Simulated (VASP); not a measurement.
# DyTe (Fm-3m) in VASP: a series of runs, part 2 of 6

VASP 6.6.1. The steps go on from the part before.

## (3) Single point, SCAN+rVV10+U, collinear spin, ferromagnetic start

INCAR reads:

```
PREC     = Accurate       # precision mode
ENCUT    = 520            # plane-wave cutoff, eV
EDIFF    = 1E-6           # SCF threshold, eV
ISMEAR   = -1             # smearing method
SIGMA    = 0.05           # smearing width, eV
LREAL    = False          # projectors in reciprocal space
LASPH    = True           # aspherical terms in the spheres
NELM     = 150            # most SCF steps
ALGO     = Normal         # electronic algorithm
ISIF     = 2              # what is computed and relaxed
LWAVE    = False          # write WAVECAR
LCHARG   = False          # write CHGCAR
ISPIN    = 2              # spin polarisation
MAGMOM   = 5 5 5 5 0 0 0 0 # initial moments
LORBIT   = 11             # projections on sites
NUPDOWN  = 4              # fixed moment
LMAXMIX  = 6              # l up to which the mixer works
LDAU     = True           # DFT+U
LDAUTYPE = 2            
LDAUL    = 3 -1           # shell
LDAUU    = 5 0            # U, eV
LDAUJ    = 0 0          
LDAUPRINT= 1            
METAGGA  = SCAN           # meta-GGA
LMIXTAU  = True         
LUSE_VDW = True         
IVDW_NL  = 2            
BPARAM   = 15.7         
CPARAM   = 0.0093       
NBANDS   = 44             # bands
```

Changes to DyTe.cif since step 2:

```diff
@@ -1,5 +1,5 @@
 data_DyTe
-_cell_length_a 6.25030408
-_cell_length_b 6.25030408
-_cell_length_c 6.25030408
+_cell_length_a 6.09200000
+_cell_length_b 6.09200000
+_cell_length_c 6.09200000
 _cell_angle_alpha 90.00000000
```

KPOINTS reads:

```
regular mesh
0
Gamma
  5 5 5
```

POSCAR reads:

```
Dy Te
 1.0000000000000000
     6.0919999999999996    0.0000000000000000    0.0000000000000000
     0.0000000000000000    6.0919999999999996    0.0000000000000000
     0.0000000000000000    0.0000000000000000    6.0919999999999996
 Dy  Te 
   4   4
Cartesian
  0.0000000000000000  0.0000000000000000  0.0000000000000000
  0.0000000000000000  3.0459999999999998  3.0459999999999998
  3.0459999999999998  0.0000000000000000  3.0459999999999998
  3.0459999999999998  3.0459999999999998  0.0000000000000000
  3.0459999999999998  0.0000000000000000  0.0000000000000000
  0.0000000000000000  3.0459999999999998  0.0000000000000000
  0.0000000000000000  0.0000000000000000  3.0459999999999998
  3.0459999999999998  3.0459999999999998  3.0459999999999998
```

Potentials or basis: VASP PAW PBE potentials, release 64 (Dy_3, Te), 4f in core.

Launch:

```console
> ase convert -i cif -o vasp DyTe.cif POSCAR
> cat potpaw_PBE.64/Dy_3/POTCAR potpaw_PBE.64/Te/POTCAR > POTCAR
> mpirun -np 1 vasp_std > vasp.out
```

It took 13 min on 1 thread of Intel Xeon 6975P-C (Granite Rapids), shared host; peak memory 0.92 GiB.

It converged, with:

| Item | Value |
| --- | --- |
| Free energy | -349.0901 eV |
| Pressure | 2.0 GPa |
| Net moment | 4.00 μB per cell |
| Site moments | Dy +0.57; Te +0.01 μB |
| Valence electrons inside the program's atomic spheres | Dy 8.03; Te 3.53 |

Eigenvalues of the final occupation matrices:
```
    site  spin  trace                         eigenvalues
site 1 f     1   0.00  0.00 0.00 0.00 0.00 0.00 0.00 0.00
site 1 f     2   0.00  0.00 0.00 0.00 0.00 0.00 0.00 0.00
site 2 f     1   0.00  0.00 0.00 0.00 0.00 0.00 0.00 0.00
site 2 f     2   0.00  0.00 0.00 0.00 0.00 0.00 0.00 0.00
site 3 f     1   0.00  0.00 0.00 0.00 0.00 0.00 0.00 0.00
site 3 f     2   0.00  0.00 0.00 0.00 0.00 0.00 0.00 0.00
site 4 f     1   0.00  0.00 0.00 0.00 0.00 0.00 0.00 0.00
site 4 f     2   0.00  0.00 0.00 0.00 0.00 0.00 0.00 0.00
```

Caveat: the magnetic or orbital state may not be the lowest; the moment is held away from its start; U is put on an f shell that these potentials keep in the core, so it has next to no effect; the PAW data sets were made with another functional, which shifts forces and pressure a little; spin-orbit coupling is left out, which moves the levels of the heavy elements; the 4f electrons are frozen in the core as for a trivalent ion, so they carry no moment and show no levels; the total moment is fixed, so each spin has its own Fermi level. The state reached can hang on the start; a lower one may exist.

## (4) Equation of state, PBE, collinear spin, ferromagnetic start, 27.41 Å³/atom

INCAR reads:

```
SYSTEM = DyTe
PREC     = Accurate       ! precision mode
ENCUT    = 900            ! plane-wave cutoff, eV
EDIFF    = 1E-8           ! SCF threshold, eV
ISMEAR   = 0              ! smearing method
SIGMA    = 0.05           ! smearing width, eV
LREAL    = .FALSE.        ! projectors in reciprocal space
LASPH    = .TRUE.         ! aspherical terms in the spheres
NELM     = 100            ! most SCF steps
ALGO     = Normal         ! electronic algorithm
ISIF     = 2              ! what is computed and relaxed
LWAVE    = .FALSE.        ! write WAVECAR
LCHARG   = .FALSE.        ! write CHGCAR
ISPIN    = 2              ! spin polarisation
MAGMOM   = 5 0            ! initial moments
LORBIT   = 11             ! projections on sites
LMAXMIX  = 6              ! l up to which the mixer works
GGA      = PE             ! functional
ADDGRID  = .FALSE.
```

KPOINTS reads:

```
Automatic mesh
0
G
  11 11 11
  0 0 0
```

POSCAR reads:

```
DyTe
1.0
    0.0000000000      3.0152302195      3.0152302195
    3.0152302195      0.0000000000      3.0152302195
    3.0152302195      3.0152302195      0.0000000000
Dy Te
1 1
Direct
    0.0000000000      0.0000000000      0.0000000000
    0.5000000000      0.5000000000      0.5000000000
```

Potentials or basis: VASP PAW PBE potentials, release 64 (Dy, Te).

Launch:

```console
> cat potpaw_PBE.64/Dy/POTCAR potpaw_PBE.64/Te/POTCAR > POTCAR
> mpirun -np 1 vasp_std > vasp.out
```

OUTCAR:

```text
SYSTEM = DyTe
   PREC = Accurate
   ENCUT = 900
   EDIFF = 1E-8
   ISMEAR = 0
   LREAL = .FALSE.
   LASPH = .TRUE.
   NELM = 100
   ISIF = 2
   ISPIN = 2
   LORBIT = 11
   GGA = PE

 ion  position               nearest neighbor table
   1  0.000  0.000  0.000-   2 3.02   2 3.02   2 3.02   2 3.02   2 3.02   2 3.02
   2  0.500  0.500  0.500-   1 3.02   1 3.02   1 3.02   1 3.02   1 3.02   1 3.02

  LATTYP: Found a face centered cubic cell.
 ALAT       =     6.0304604390
[... 1324 lines left out ...]
  external PRESSURE =      79.6624554 kB  Pullay stress =       0.0000000 kB

 VOLUME and BASIS-vectors are now :
 -----------------------------------------------------------------------------
  energy-cutoff  :      900.00
  volume of cell :       54.83
      direct lattice vectors                 reciprocal lattice vectors
     0.000000000  3.015230219  3.015230219    -0.165824817  0.165824817  0.165824817
     3.015230219  0.000000000  3.015230219     0.165824817 -0.165824817  0.165824817
     3.015230219  3.015230219  0.000000000     0.165824817  0.165824817 -0.165824817

 POSITION                                       TOTAL-FORCE (eV/Angst)
 -----------------------------------------------------------------------------------
      0.00000      0.00000      0.00000         0.000000      0.000000      0.000000
      3.01523      3.01523      3.01523         0.000000     -0.000000      0.000000
 -----------------------------------------------------------------------------------
    total drift:                               -0.000000     -0.000000     -0.000000

  FREE ENERGIE OF THE ION-ELECTRON SYSTEM (eV)
  ---------------------------------------------------
  free  energy   TOTEN  =       -13.9582643502 eV

  energy  without entropy=      -13.9459420834  energy(sigma->0) =      -13.95210322

 total charge

# of ion       s       p       d       f       tot
--------------------------------------------------
    1        2.072   5.873   0.513   9.425  17.883
    2        1.338   2.194   0.039   0.000   3.571
--------------------------------------------------
tot          3.410   8.067   0.552   9.425  21.454

 magnetization (x)

# of ion       s       p       d       f       tot
--------------------------------------------------
    1        0.002  -0.059   0.023   4.400   4.366
    2       -0.002  -0.013  -0.002   0.000  -0.017
--------------------------------------------------
tot         -0.000  -0.072   0.021   4.400   4.349
```

OSZICAR:

```text
N       E                     dE             d eps       ncg     rms          rms(c)
DAV:   1     0.187949256539E+03    0.18795E+03   -0.12943E+04  5848   0.946E+03
DAV:   2     0.246522729345E+02   -0.16330E+03   -0.14986E+03  6036   0.621E+02
DAV:   3    -0.932251449739E+01   -0.33975E+02   -0.32978E+02  6824   0.174E+02
[... 15 lines left out ...]
DAV:  19    -0.139582643603E+02    0.30427E-06   -0.28366E-06  7552   0.494E-02    0.636E-03
DAV:  20    -0.139582643780E+02   -0.17732E-07   -0.41292E-07  8380   0.594E-03    0.326E-03
DAV:  21    -0.139582643613E+02    0.16713E-07   -0.89622E-09  4288   0.152E-03    0.114E-03
DAV:  22    -0.139582643465E+02    0.14771E-07   -0.16861E-08  3620   0.288E-03    0.791E-04
DAV:  23    -0.139582643502E+02   -0.36489E-08   -0.62631E-09  3292   0.277E-03
   1 F= -.13958264E+02 E0= -.13952103E+02  d E =-.123223E-01  mag=     4.4295
```

stdout:

```text
POSCAR found type information on POSCAR DyTe
 POSCAR found :  2 types and       2 ions
 scaLAPACK will be used
 LDA part: xc-table for (Slater+PW92), standard interpolation
 POSCAR, INCAR and KPOINTS ok, starting setup
 FFT: planning ... GRIDC
 FFT: planning ... GRID_SOFT
 FFT: planning ... GRID
 WAVECAR not read
 entering main loop
```

Run time: 9.8 min. Hardware: 1 thread of Intel Xeon Platinum 8559C (Emerald Rapids), shared host; peak memory 0.48 GiB.

What came out:

| Property | Result |
| --- | --- |
| Free energy | -13.9583 eV |
| Pressure | 8.0 GPa |
| Band gap on the k mesh | none (metal or under the smearing width) |
| Net moment | 4.43 μB per cell |
| Site moments | Dy +4.37; Te -0.02 μB |
| Valence electrons inside the program's atomic spheres | Dy 17.88; Te 3.57 |

Caveat: the magnetic or orbital state may not be the lowest; spin-orbit coupling is left out, which moves the levels of the heavy elements; without U or exact exchange the f levels are misplaced, which can shift volumes.

## (5) Equation of state, PBE, collinear spin, ferromagnetic start, 29.11 Å³/atom

INCAR is that of step 4.

KPOINTS is that of step 4.

POSCAR reads:

```
DyTe
1.0
    0.0000000000      3.0761603773      3.0761603773
    3.0761603773      0.0000000000      3.0761603773
    3.0761603773      3.0761603773      0.0000000000
Dy Te
1 1
Direct
    0.0000000000      0.0000000000      0.0000000000
    0.5000000000      0.5000000000      0.5000000000
```

Launch:

```console
> cat potpaw_PBE.64/Dy/POTCAR potpaw_PBE.64/Te/POTCAR > POTCAR
> mpirun -np 1 vasp_std > vasp.out
```

Run time: 9.5 min. Hardware: 1 thread of Intel Xeon Platinum 8559C (Emerald Rapids), shared host; peak memory 0.58 GiB.

Results (log left out):

| Item | Value |
| --- | --- |
| Free energy | -14.0817 eV |
| Pressure | 3.9 GPa |
| Band gap on the k mesh | none (metal or under the smearing width) |
| Net moment | 4.41 μB per cell |
| Site moments | Dy +4.34; Te -0.02 μB |
| Valence electrons inside the program's atomic spheres | Dy 17.84; Te 3.54 |

Caveat: the magnetic or orbital state may not be the lowest; spin-orbit coupling is left out, which moves the levels of the heavy elements; without U or exact exchange the f levels are misplaced, which can shift volumes.

## (6) Equation of state, PBE, collinear spin, ferromagnetic start, 27.41 Å³/atom

Edit INCAR of step 5 so:

```diff
@@ -2,4 +2,4 @@
 PREC     = Accurate       ! precision mode
-ENCUT    = 900            ! plane-wave cutoff, eV
-EDIFF    = 1E-8           ! SCF threshold, eV
+ENCUT    = 280            ! plane-wave cutoff, eV
+EDIFF    = 1E-6           ! SCF threshold, eV
 ISMEAR   = 0              ! smearing method
```

KPOINTS reads:

```
Automatic mesh
0
G
  3 3 3
  0 0 0
```

POSCAR reads:

```
DyTe
1.0
    0.0000000000      3.0152302195      3.0152302195
    3.0152302195      0.0000000000      3.0152302195
    3.0152302195      3.0152302195      0.0000000000
Dy Te
1 1
Direct
    0.0000000000      0.0000000000      0.0000000000
    0.5000000000      0.5000000000      0.5000000000
```

Potentials or basis: VASP PAW PBE potentials, release 64 (Dy, Te).

Launch:

```console
> cat potpaw_PBE.64/Dy/POTCAR potpaw_PBE.64/Te/POTCAR > POTCAR
> mpirun -np 1 vasp_std > vasp.out
```

Wall time 22 s (1 thread of Intel Xeon Platinum 8559C (Emerald Rapids), shared host); peak memory 0.14 GiB.

The run converged, but a check on its numbers failed (symmetry, net force, bounds or a known fault of this set-up), so they aren't taken as properties of the crystal.

Caveat: the k mesh is coarse (spacing up to 0.60 Å⁻¹), so the values aren't converged; the cutoff lies under the usual one of these potentials, so the numbers hold a large basis-set error; the magnetic or orbital state may not be the lowest; spin-orbit coupling is left out, which moves the levels of the heavy elements; without U or exact exchange the f levels are misplaced, which can shift volumes.

## (7) Equation of state, PBE, collinear spin, ferromagnetic start, 29.11 Å³/atom

INCAR is that of step 6.

KPOINTS is that of step 6.

POSCAR reads:

```
DyTe
1.0
    0.0000000000      3.0761603773      3.0761603773
    3.0761603773      0.0000000000      3.0761603773
    3.0761603773      3.0761603773      0.0000000000
Dy Te
1 1
Direct
    0.0000000000      0.0000000000      0.0000000000
    0.5000000000      0.5000000000      0.5000000000
```

Launch:

```console
> cat potpaw_PBE.64/Dy/POTCAR potpaw_PBE.64/Te/POTCAR > POTCAR
> mpirun -np 1 vasp_std > vasp.out
```

Run time: 16 s. Hardware: 1 thread of Intel Xeon Platinum 8559C (Emerald Rapids), shared host; peak memory 0.15 GiB.

The run converged, but a check on its numbers failed (symmetry, net force, bounds or a known fault of this set-up), so they aren't taken as properties of the crystal.

Caveat: the k mesh is coarse (spacing up to 0.59 Å⁻¹), so the values aren't converged; the cutoff lies under the usual one of these potentials, so the numbers hold a large basis-set error; the magnetic or orbital state may not be the lowest; spin-orbit coupling is left out, which moves the levels of the heavy elements; without U or exact exchange the f levels are misplaced, which can shift volumes.

## (8) Equation of state, PBE, collinear spin, ferromagnetic start, 27.41 Å³/atom

Edit INCAR of step 7 so:

```diff
@@ -2,3 +2,3 @@
 PREC     = Accurate       ! precision mode
-ENCUT    = 280            ! plane-wave cutoff, eV
+ENCUT    = 340            ! plane-wave cutoff, eV
 EDIFF    = 1E-6           ! SCF threshold, eV
```

KPOINTS is that of step 7.

POSCAR reads:

```
DyTe
1.0
    0.0000000000      3.0152302195      3.0152302195
    3.0152302195      0.0000000000      3.0152302195
    3.0152302195      3.0152302195      0.0000000000
Dy Te
1 1
Direct
    0.0000000000      0.0000000000      0.0000000000
    0.5000000000      0.5000000000      0.5000000000
```

Launch:

```console
> cat potpaw_PBE.64/Dy/POTCAR potpaw_PBE.64/Te/POTCAR > POTCAR
> mpirun -np 1 vasp_std > vasp.out
```

Run time: 29 s. Hardware: 1 thread of Intel Xeon Platinum 8559C (Emerald Rapids), shared host; peak memory 0.17 GiB.

These settings aren't checked as converged: the numbers below hold their error.

Results:

| Quantity | Value |
| --- | --- |
| Free energy | -13.9733 eV |
| Band gap on the k mesh | none (metal or under the smearing width) |
| Net moment | 4.44 μB per cell |
| Site moments | Dy +4.39; Te -0.01 μB |
| Valence electrons inside the program's atomic spheres | Dy 17.85; Te 3.58 |

Caveat: the k mesh is coarse (spacing up to 0.60 Å⁻¹), so the values aren't converged; the cutoff is under 1.25 times the usual one of these potentials, so pressure, stress and relaxed cells hold a basis-set (Pulay) error; the magnetic or orbital state may not be the lowest; spin-orbit coupling is left out, which moves the levels of the heavy elements; without U or exact exchange the f levels are misplaced, which can shift volumes.

## (9) Equation of state, PBE, collinear spin, ferromagnetic start, 29.11 Å³/atom

INCAR is that of step 8.

KPOINTS is that of step 8.

POSCAR reads:

```
DyTe
1.0
    0.0000000000      3.0761603773      3.0761603773
    3.0761603773      0.0000000000      3.0761603773
    3.0761603773      3.0761603773      0.0000000000
Dy Te
1 1
Direct
    0.0000000000      0.0000000000      0.0000000000
    0.5000000000      0.5000000000      0.5000000000
```

Potentials or basis: VASP PAW PBE potentials, release 64 (Dy, Te).

Launch:

```console
> cat potpaw_PBE.64/Dy/POTCAR potpaw_PBE.64/Te/POTCAR > POTCAR
> mpirun -np 1 vasp_std > vasp.out
```

It took 23 s on 1 thread of Intel Xeon Platinum 8559C (Emerald Rapids), shared host; peak memory 0.17 GiB.

These settings aren't checked as converged: the numbers below hold their error.

What came out:

```yaml
Free_energy: -14.0962 eV
Band_gap_on_the_k_mesh: none (metal or under the smearing width)
Net_moment: 4.44 μB per cell
Site_moments: Dy +4.38; Te -0.01 μB
Valence_electrons_inside_the_program's_atomic_spheres: Dy 17.80; Te 3.55
```

Caveat: the k mesh is coarse (spacing up to 0.59 Å⁻¹), so the values aren't converged; the cutoff is under 1.25 times the usual one of these potentials, so pressure, stress and relaxed cells hold a basis-set (Pulay) error; the magnetic or orbital state may not be the lowest; spin-orbit coupling is left out, which moves the levels of the heavy elements; without U or exact exchange the f levels are misplaced, which can shift volumes.

## (10) Equation of state, PBE, collinear spin, ferromagnetic start, 27.41 Å³/atom

Edit INCAR of step 9 so:

```diff
@@ -2,3 +2,3 @@
 PREC     = Accurate       ! precision mode
-ENCUT    = 340            ! plane-wave cutoff, eV
+ENCUT    = 400            ! plane-wave cutoff, eV
 EDIFF    = 1E-6           ! SCF threshold, eV
```

KPOINTS is that of step 9.

POSCAR reads:

```
DyTe
1.0
    0.0000000000      3.0152302195      3.0152302195
    3.0152302195      0.0000000000      3.0152302195
    3.0152302195      3.0152302195      0.0000000000
Dy Te
1 1
Direct
    0.0000000000      0.0000000000      0.0000000000
    0.5000000000      0.5000000000      0.5000000000
```

Launch:

```console
> cat potpaw_PBE.64/Dy/POTCAR potpaw_PBE.64/Te/POTCAR > POTCAR
> mpirun -np 1 vasp_std > vasp.out
```

Wall time 20 s (1 thread of Intel Xeon Platinum 8559C (Emerald Rapids), shared host); peak memory 0.17 GiB.

These settings aren't checked as converged: the numbers below hold their error.

Results:

```
Free energy                                           : -13.9858 eV
Pressure                                              : 7.6 GPa
Band gap on the k mesh                                : none (metal or under the smearing width)
Net moment                                            : 4.44 μB per cell
Site moments                                          : Dy +4.39; Te -0.01 μB
Valence electrons inside the program's atomic spheres : Dy 17.86; Te 3.58
```

Caveat: the k mesh is coarse (spacing up to 0.60 Å⁻¹), so the values aren't converged; the cutoff is under 1.25 times the usual one of these potentials, so pressure, stress and relaxed cells hold a basis-set (Pulay) error; the magnetic or orbital state may not be the lowest; spin-orbit coupling is left out, which moves the levels of the heavy elements; without U or exact exchange the f levels are misplaced, which can shift volumes.

## (11) Equation of state, PBE, collinear spin, ferromagnetic start, 29.11 Å³/atom

INCAR is that of step 10.

KPOINTS is that of step 10.

POSCAR reads:

```
DyTe
1.0
    0.0000000000      3.0761603773      3.0761603773
    3.0761603773      0.0000000000      3.0761603773
    3.0761603773      3.0761603773      0.0000000000
Dy Te
1 1
Direct
    0.0000000000      0.0000000000      0.0000000000
    0.5000000000      0.5000000000      0.5000000000
```

Launch:

```console
> cat potpaw_PBE.64/Dy/POTCAR potpaw_PBE.64/Te/POTCAR > POTCAR
> mpirun -np 1 vasp_std > vasp.out
```

Wall time 21 s (1 thread of Intel Xeon Platinum 8559C (Emerald Rapids), shared host); peak memory 0.18 GiB.

These settings aren't checked as converged: the numbers below hold their error.

What came out:

* Free energy: -14.1089 eV
* Pressure: 3.3 GPa
* Band gap on the k mesh: none (metal or under the smearing width)
* Net moment: 4.44 μB per cell
* Site moments: Dy +4.38; Te -0.01 μB
* Valence electrons inside the program's atomic spheres: Dy 17.81; Te 3.55

Caveat: the k mesh is coarse (spacing up to 0.59 Å⁻¹), so the values aren't converged; the cutoff is under 1.25 times the usual one of these potentials, so pressure, stress and relaxed cells hold a basis-set (Pulay) error; the magnetic or orbital state may not be the lowest; spin-orbit coupling is left out, which moves the levels of the heavy elements; without U or exact exchange the f levels are misplaced, which can shift volumes.

(Continued in part 3 of 6.)
